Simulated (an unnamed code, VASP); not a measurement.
# SrZrO3: VASP beside the unnamed code

Wanted: the spread between two codes on one cell, functional and k mesh. The cell is taken from a series of runs on this material, whose earlier steps may have relaxed or scaled it; both programs get it as it stands.

Program: the unnamed code. Level of theory: plane waves, with VASP 6.6.1 beside it; G0W0 gap at PBEsol. Results are calculated unless marked as measured.

**1. The structure**

It takes space group P4mm (No. 99, tetragonal). The conventional cell has a = 4.177 Å, b = 4.177 Å, c = 4.275 Å, α = 90.00°, β = 90.00°, γ = 90.00°. Nearest to Sr lie 12 O at 2.68 to 3.34 Å. Zr has 6 O at 2.03 to 2.25 Å nearest. O has 2 Zr at 2.03 to 2.25 Å and 4 Sr at 2.97 Å nearest. Nearest to O lie 2 Zr at 2.10 Å and 4 Sr at 2.68 to 3.34 Å. Farther neighbours and most contacts between anions are not listed.

Structure file:

```xyz
5
Lattice="4.1769 0.0000 0.0000 0.0000 4.1769 0.0000 0.0000 0.0000 4.2750" Properties=species:S:1:pos:R:3 pbc="T T T"
Sr    2.0884    2.0884    2.3896
Zr    0.0000    0.0000    0.0197
O     0.0000    0.0000    2.0477
O     2.0884    0.0000    4.0643
O     0.0000    2.0884    4.0643
```

**2. VASP: G0W0 gap, PBEsol**

Quasiparticle shifts depend on high empty states and on the cores, so they are the hardest test of two PAW sets.

Lines of VASP's logs that name or quote its potential files are left out.

Input file INCAR:

```
SYSTEM = SrZrO3
PREC = Accurate
ENCUT = 440
ISMEAR = 0
SIGMA = 0.01
LREAL = .FALSE.
GGA = PS
NBANDS = 69
LASPH = .TRUE.
ALGO = EVGW0
NELMGW = 1
ENCUTGW = 114.29
NOMEGA = 64
PRECFOCK = Fast
NBANDSGW = 28
LWAVE = .FALSE.
LCHARG = .FALSE.
```

Input file POSCAR:

```
SrZrO3
1.0
    4.1768610000      0.0000000000      0.0000000000
    0.0000000000      4.1768610000      0.0000000000
    0.0000000000      0.0000000000      4.2749880000
Sr Zr O
1 1 3
Direct
    0.5000000000      0.5000000000      0.5589840000
    0.0000000000      0.0000000000      0.0045990000
    0.0000000000      0.0000000000      0.4790020000
    0.5000000000      0.0000000000      0.9507080000
    0.0000000000      0.5000000000      0.9507080000
```

Input file KPOINTS:

```
Automatic mesh
0
Gamma
2 2 2
0 0 0
```

The projector-augmented-wave data sets are Sr_sv_GW, Zr_sv_GW and O_GW (PBE family, release 64).

Launch:

```console
$ export OMP_NUM_THREADS=4
$ mpirun -np 1 vasp_std
```

Numbers of over 12 decimals in the logs are rounded to 6 here.

Log:

```text
[banner, memory and clock lines left out]
running    1 mpi-ranks, on    1 nodes
 distrk:  each k-point on    1 cores,    1 groups
 distr:  one band on    1 cores,    1 groups
 Offloading initialized ...    1 GPUs detected
 POSCAR found type information on POSCAR SrZrO
 POSCAR found :  3 types and       5 ions
|                                                                             |
|               ----> ADVICE to this user running VASP <----                  |
|                                                                             |
|     You enforced a specific xc type in the INCAR file but a different       |
|     [... a line on the potential file left out ...]
|     I HOPE YOU KNOW WHAT YOU ARE DOING!                                     |
|                                                                             |

|                                                                             |
|           W    W    AA    RRRRR   N    N  II  N    N   GGGG   !!!           |
|           W    W   A  A   R    R  NN   N  II  NN   N  G    G  !!!           |
|           W    W  A    A  R    R  N N  N  II  N N  N  G       !!!           |
|           W WW W  AAAAAA  RRRRR   N  N N  II  N  N N  G  GGG   !            |
|           WW  WW  A    A  R   R   N   NN  II  N   NN  G    G                |
|           W    W  A    A  R    R  N    N  II  N    N   GGGG   !!!           |
|                                                                             |
|     The default for ENCUTGWSOFT is different in this version of VASP.       |
|     please manually set ENCUTGWSOFT =114.29 in the INCAR file.              |
|                                                                             |

 LDA part: xc-table for (Slater+PW92), standard interpolation
 found WAVECAR, reading the header
 POSCAR, INCAR and KPOINTS ok, starting setup
 FFT: planning ... GRIDC
 FFT: planning ... GRID_SOFT
 FFT: planning ... GRID
 reading WAVECAR
 the WAVECAR file was read successfully
 initial charge from wavefunction

 The Fermi energy was updated, please check that it is located mid-gap
 values below the HOMO (VB) or above the LUMO (CB) will cause erroneous energies
 E-fermi :   5.4718

 calculate exact exchange contribution
 the WAVEDER file was read successfully
energies w=
    0.000    0.000    1.222    0.000    2.441    0.000    3.655    0.000
    4.861    0.000    6.057    0.000    7.241    0.000    8.411    0.000
    9.568    0.000   10.708    0.000   11.834    0.000   12.943    0.000
   14.038    0.000   15.118    0.000   16.184    0.000   17.238    0.000
   18.281    0.000   19.314    0.000   20.340    0.000   21.359    0.000
   22.374    0.000   23.387    0.000   24.401    0.000   25.416    0.000
   26.437    0.000   27.464    0.000   28.503    0.000   29.554    0.000
   30.621    0.000   31.708    0.000   32.817    0.000   33.954    0.000
   35.123    0.000   36.327    0.000   37.573    0.000   38.867    0.000
   40.214    0.000   41.623    0.000   43.102    0.000   44.662    0.000
   46.312    0.000   48.066    0.000   49.940    0.000   51.951    0.000
   54.121    0.000   56.474    0.000   59.041    0.000   61.861    0.000
   64.975    0.000   68.444    0.000   72.334    0.000   76.738    0.000
   81.769    0.000   87.580    0.000   94.372    0.000  102.422    0.000
  112.120    0.000  124.027    0.000  138.993    0.000  158.354    0.000
  184.355    0.000  221.066    0.000  276.717    0.000  370.844    0.000
 responsefunction array rank=     216
 LDA part: xc-table for (Slater+PW92), standard interpolation

 allocating  64 responsefunctions rank=   216
 shmem allocating  64 responsefunctions rank=   216
 response function shared by NCSHMEM nodes    1
 Doing            64  frequencies on each core in blocks of            64
NQ=   1    0.0000    0.0000    0.0000,
|.........|.........|.........|.........|.........|.........|.........|.........
 performed         38000 updates of chi_q(r,r)
 total number of BLAS operations         12.81 Gflops
NQ=   2    0.5000    0.0000    0.0000,
|.........|.........|.........|.........|.........|.........|.........|.........
 performed         84000 updates of chi_q(r,r)
 total number of BLAS operations         30.20 Gflops
NQ=   3    0.5000    0.5000    0.0000,
|.........|.........|.........|.........|.........|.........|.........|.........
 performed        122000 updates of chi_q(r,r)
 total number of BLAS operations         43.14 Gflops
NQ=   4    0.0000    0.0000    0.5000,
|.........|.........|.........|.........|.........|.........|.........|.........
 performed        160000 updates of chi_q(r,r)
 total number of BLAS operations         57.65 Gflops
NQ=   5    0.5000    0.0000    0.5000,
|.........|.........|.........|.........|.........|.........|.........|.........
 performed        206000 updates of chi_q(r,r)
 total number of BLAS operations         74.40 Gflops
NQ=   6    0.5000    0.5000    0.5000,
|.........|.........|.........|.........|.........|.........|.........|.........
 performed        244000 updates of chi_q(r,r)
 total number of BLAS operations         87.85 Gflops
 resolving degeneracies of screened two electron integrals

 calculate QP shifts <psi_nk| G(iteration)W_0 |psi_nk>: iteration 1
 entering main loop
```

From OUTCAR (step 2):

```text
ion  position               nearest neighbor table
   1  0.500  0.500  0.559-   4 2.68   5 2.68   4 2.68   5 2.68
   2  0.000  0.000  0.005-   3 2.03   4 2.10   5 2.10   5 2.10   4 2.10   3 2.25
   3  0.000  0.000  0.479-   2 2.03   2 2.25
   4  0.500  0.000  0.951-   2 2.10   2 2.10   1 2.68   1 2.68
   5  0.000  0.500  0.951-   2 2.10   2 2.10   1 2.68   1 2.68

  LATTYP: Found a simple tetragonal cell.
 ALAT       =     4.1768610000
 C/A-ratio  =     1.0234930011

 Subroutine GETGRP returns: Found  8 space group operations
 (whereof  8 operations were pure point group operations)

The static configuration has the point symmetry C_4v.

 Found      6 irreducible k-points:

   k-points           NKPTS =      6   k-points in BZ     NKDIM =      8   number of bands    NBANDS=     69

   dimension x,y,z NGX =    30 NGY =   30 NGZ =   30
   dimension x,y,z NGXF=    60 NGYF=   60 NGZF=   60

   ENCUT  =  440.0 eV  32.34 Ry    5.69 a.u.   7.14  7.14  7.31*2*pi/ulx,y,z

   NELECT =      40.0000    total number of electrons

  energy-cutoff  :      440.00
  volume of cell :       74.58
      direct lattice vectors                 reciprocal lattice vectors
     4.176861000  0.000000000  0.000000000     0.239414240  0.000000000  0.000000000
     0.000000000  4.176861000  0.000000000     0.000000000  0.239414240  0.000000000
     0.000000000  0.000000000  4.274988000     0.000000000  0.000000000  0.233918785

 k-points in reciprocal lattice and weights: Automatic mesh
   0.00000000  0.00000000  0.00000000       0.125
   0.50000000  0.00000000  0.00000000       0.250
   0.50000000  0.50000000  0.00000000       0.125
   0.00000000  0.00000000  0.50000000       0.125
   0.50000000  0.00000000  0.50000000       0.250
   0.50000000  0.50000000  0.50000000       0.125

 E-fermi :   5.4718

 QP shifts <psi_nk| G(iteration)W_0 |psi_nk>: iteration 1
 for sc-GW calculations column KS-energies equals QP-energies in previous step
 and V_xc(KS)=  KS-energies - (<T + V_ion + V_H > + <T+V_H+V_ion>^1  + <V_x>^1)
 k-point   1 :       0.0000    0.0000    0.0000
  band No.  KS-energies  QP-energies   sigma(KS)   V_xc(KS)     V^pw_x(r,r')   Z            occupation Imag(sigma)
    ...
     17       2.9080       2.5784     -18.4381     -17.9876     -23.4688       0.7316       2.0000       0.2516
     18       3.3342       3.1243     -19.5990     -19.3147     -24.7193       0.7383       2.0000       0.2367
     19       3.3342       3.1243     -19.5990     -19.3147     -24.7193       0.7383       2.0000       0.2367
     20       3.5659       3.3540     -20.1559     -19.8706     -25.4825       0.7427       2.0000       0.2377
     21       7.0333       8.7435     -11.3775     -13.5472      -7.3659       0.7882       0.0000      -0.1697
     22       7.6339       9.3487     -12.0056     -14.1904      -8.2376       0.7849       0.0000      -0.1664
     23       7.6339       9.3487     -12.0056     -14.1904      -8.2376       0.7849       0.0000      -0.1664
     24       7.9869       8.9748      -8.9752     -10.1957      -5.3178       0.8093       0.0000      -0.1472
    ...

 k-point   2 :       0.5000    0.0000    0.0000
  band No.  KS-energies  QP-energies   sigma(KS)   V_xc(KS)     V^pw_x(r,r')   Z            occupation Imag(sigma)
    ...
     17       2.1647       1.7784     -18.0455     -17.5195     -23.1068       0.7345       2.0000       0.2718
     18       2.5024       2.1359     -17.4743     -16.9742     -22.2775       0.7329       2.0000       0.2578
     19       3.1498       2.9069     -19.2811     -18.9513     -24.3511       0.7366       2.0000       0.2409
     20       3.4519       3.2182     -20.0755     -19.7604     -25.4175       0.7416       2.0000       0.2404
     21       7.8650       9.6493     -12.3383     -14.6275      -8.4471       0.7795       0.0000      -0.1751
     22       8.9793      10.7012     -12.7197     -14.9500      -9.1380       0.7721       0.0000      -0.1776
     23       9.2093      11.0982     -13.4031     -15.8889      -9.3672       0.7599       0.0000      -0.2171
     24      10.2551      11.9012     -11.3637     -13.4741      -7.4926       0.7800       0.0000      -0.1975
    ...

 k-point   3 :       0.5000    0.5000    0.0000
  band No.  KS-energies  QP-energies   sigma(KS)   V_xc(KS)     V^pw_x(r,r')   Z            occupation Imag(sigma)
    ...
     17       2.6739       2.2963     -17.9194     -17.4029     -22.8645       0.7310       2.0000       0.2567
     18       2.6739       2.2963     -17.9194     -17.4029     -22.8645       0.7310       2.0000       0.2567
     19       3.2003       2.9041     -19.9452     -19.5455     -25.3297       0.7411       2.0000       0.2468
     20       3.6845       3.5091     -19.3685     -19.1302     -24.3689       0.7358       2.0000       0.2285
     21       9.3195      11.2496     -14.1014     -16.6500     -10.3461       0.7573       0.0000      -0.2010
     22       9.3195      11.2496     -14.1014     -16.6500     -10.3461       0.7573       0.0000      -0.2010
     23      10.3273      12.1748     -11.2366     -13.5723      -7.3277       0.7910       0.0000      -0.1770
     24      10.3935      12.2842     -11.6065     -14.0668      -7.1135       0.7685       0.0000      -0.2465
    ...

 k-point   4 :       0.0000    0.0000    0.5000
  band No.  KS-energies  QP-energies   sigma(KS)   V_xc(KS)     V^pw_x(r,r')   Z            occupation Imag(sigma)
    ...
     17       2.2272       1.8544     -17.4182     -16.9085     -22.2665       0.7315       2.0000       0.2676
     18       2.2272       1.8544     -17.4182     -16.9085     -22.2665       0.7315       2.0000       0.2676
     19       3.4501       3.2411     -19.9764     -19.6943     -25.2156       0.7407       2.0000       0.2361
     20       3.4501       3.2411     -19.9764     -19.6943     -25.2156       0.7407       2.0000       0.2361
     21       7.3412       9.1184     -11.7754     -14.0469      -7.6491       0.7824       0.0000      -0.1802
     22       9.5578      11.5087     -13.9736     -16.5573      -9.9942       0.7551       0.0000      -0.2209
     23       9.5578      11.5087     -13.9736     -16.5573      -9.9942       0.7551       0.0000      -0.2209
     24      10.3879      11.8330     -10.7435     -12.5724      -7.2091       0.7901       0.0000      -0.1693
    ...

[... 2 further parts left out ...]
```

The PAW data sets were made with PBE, which is usual practice but a small mismatch for other functionals.

(Continued in part 2 of 2.)

[Lines on the potential files, build, host, timing and source positions are cut from VASP's logs without a mark.]

[Logs are printed without paths, hosts, clocks, repeated set-up lines and the standing remarks that a program may print on its own settings, such as how far it seeks lower states.]

[Hosts, paths, dates, database ids (printed as entryN), source tags and the programs' standing remarks are cut or masked in the printed files.]
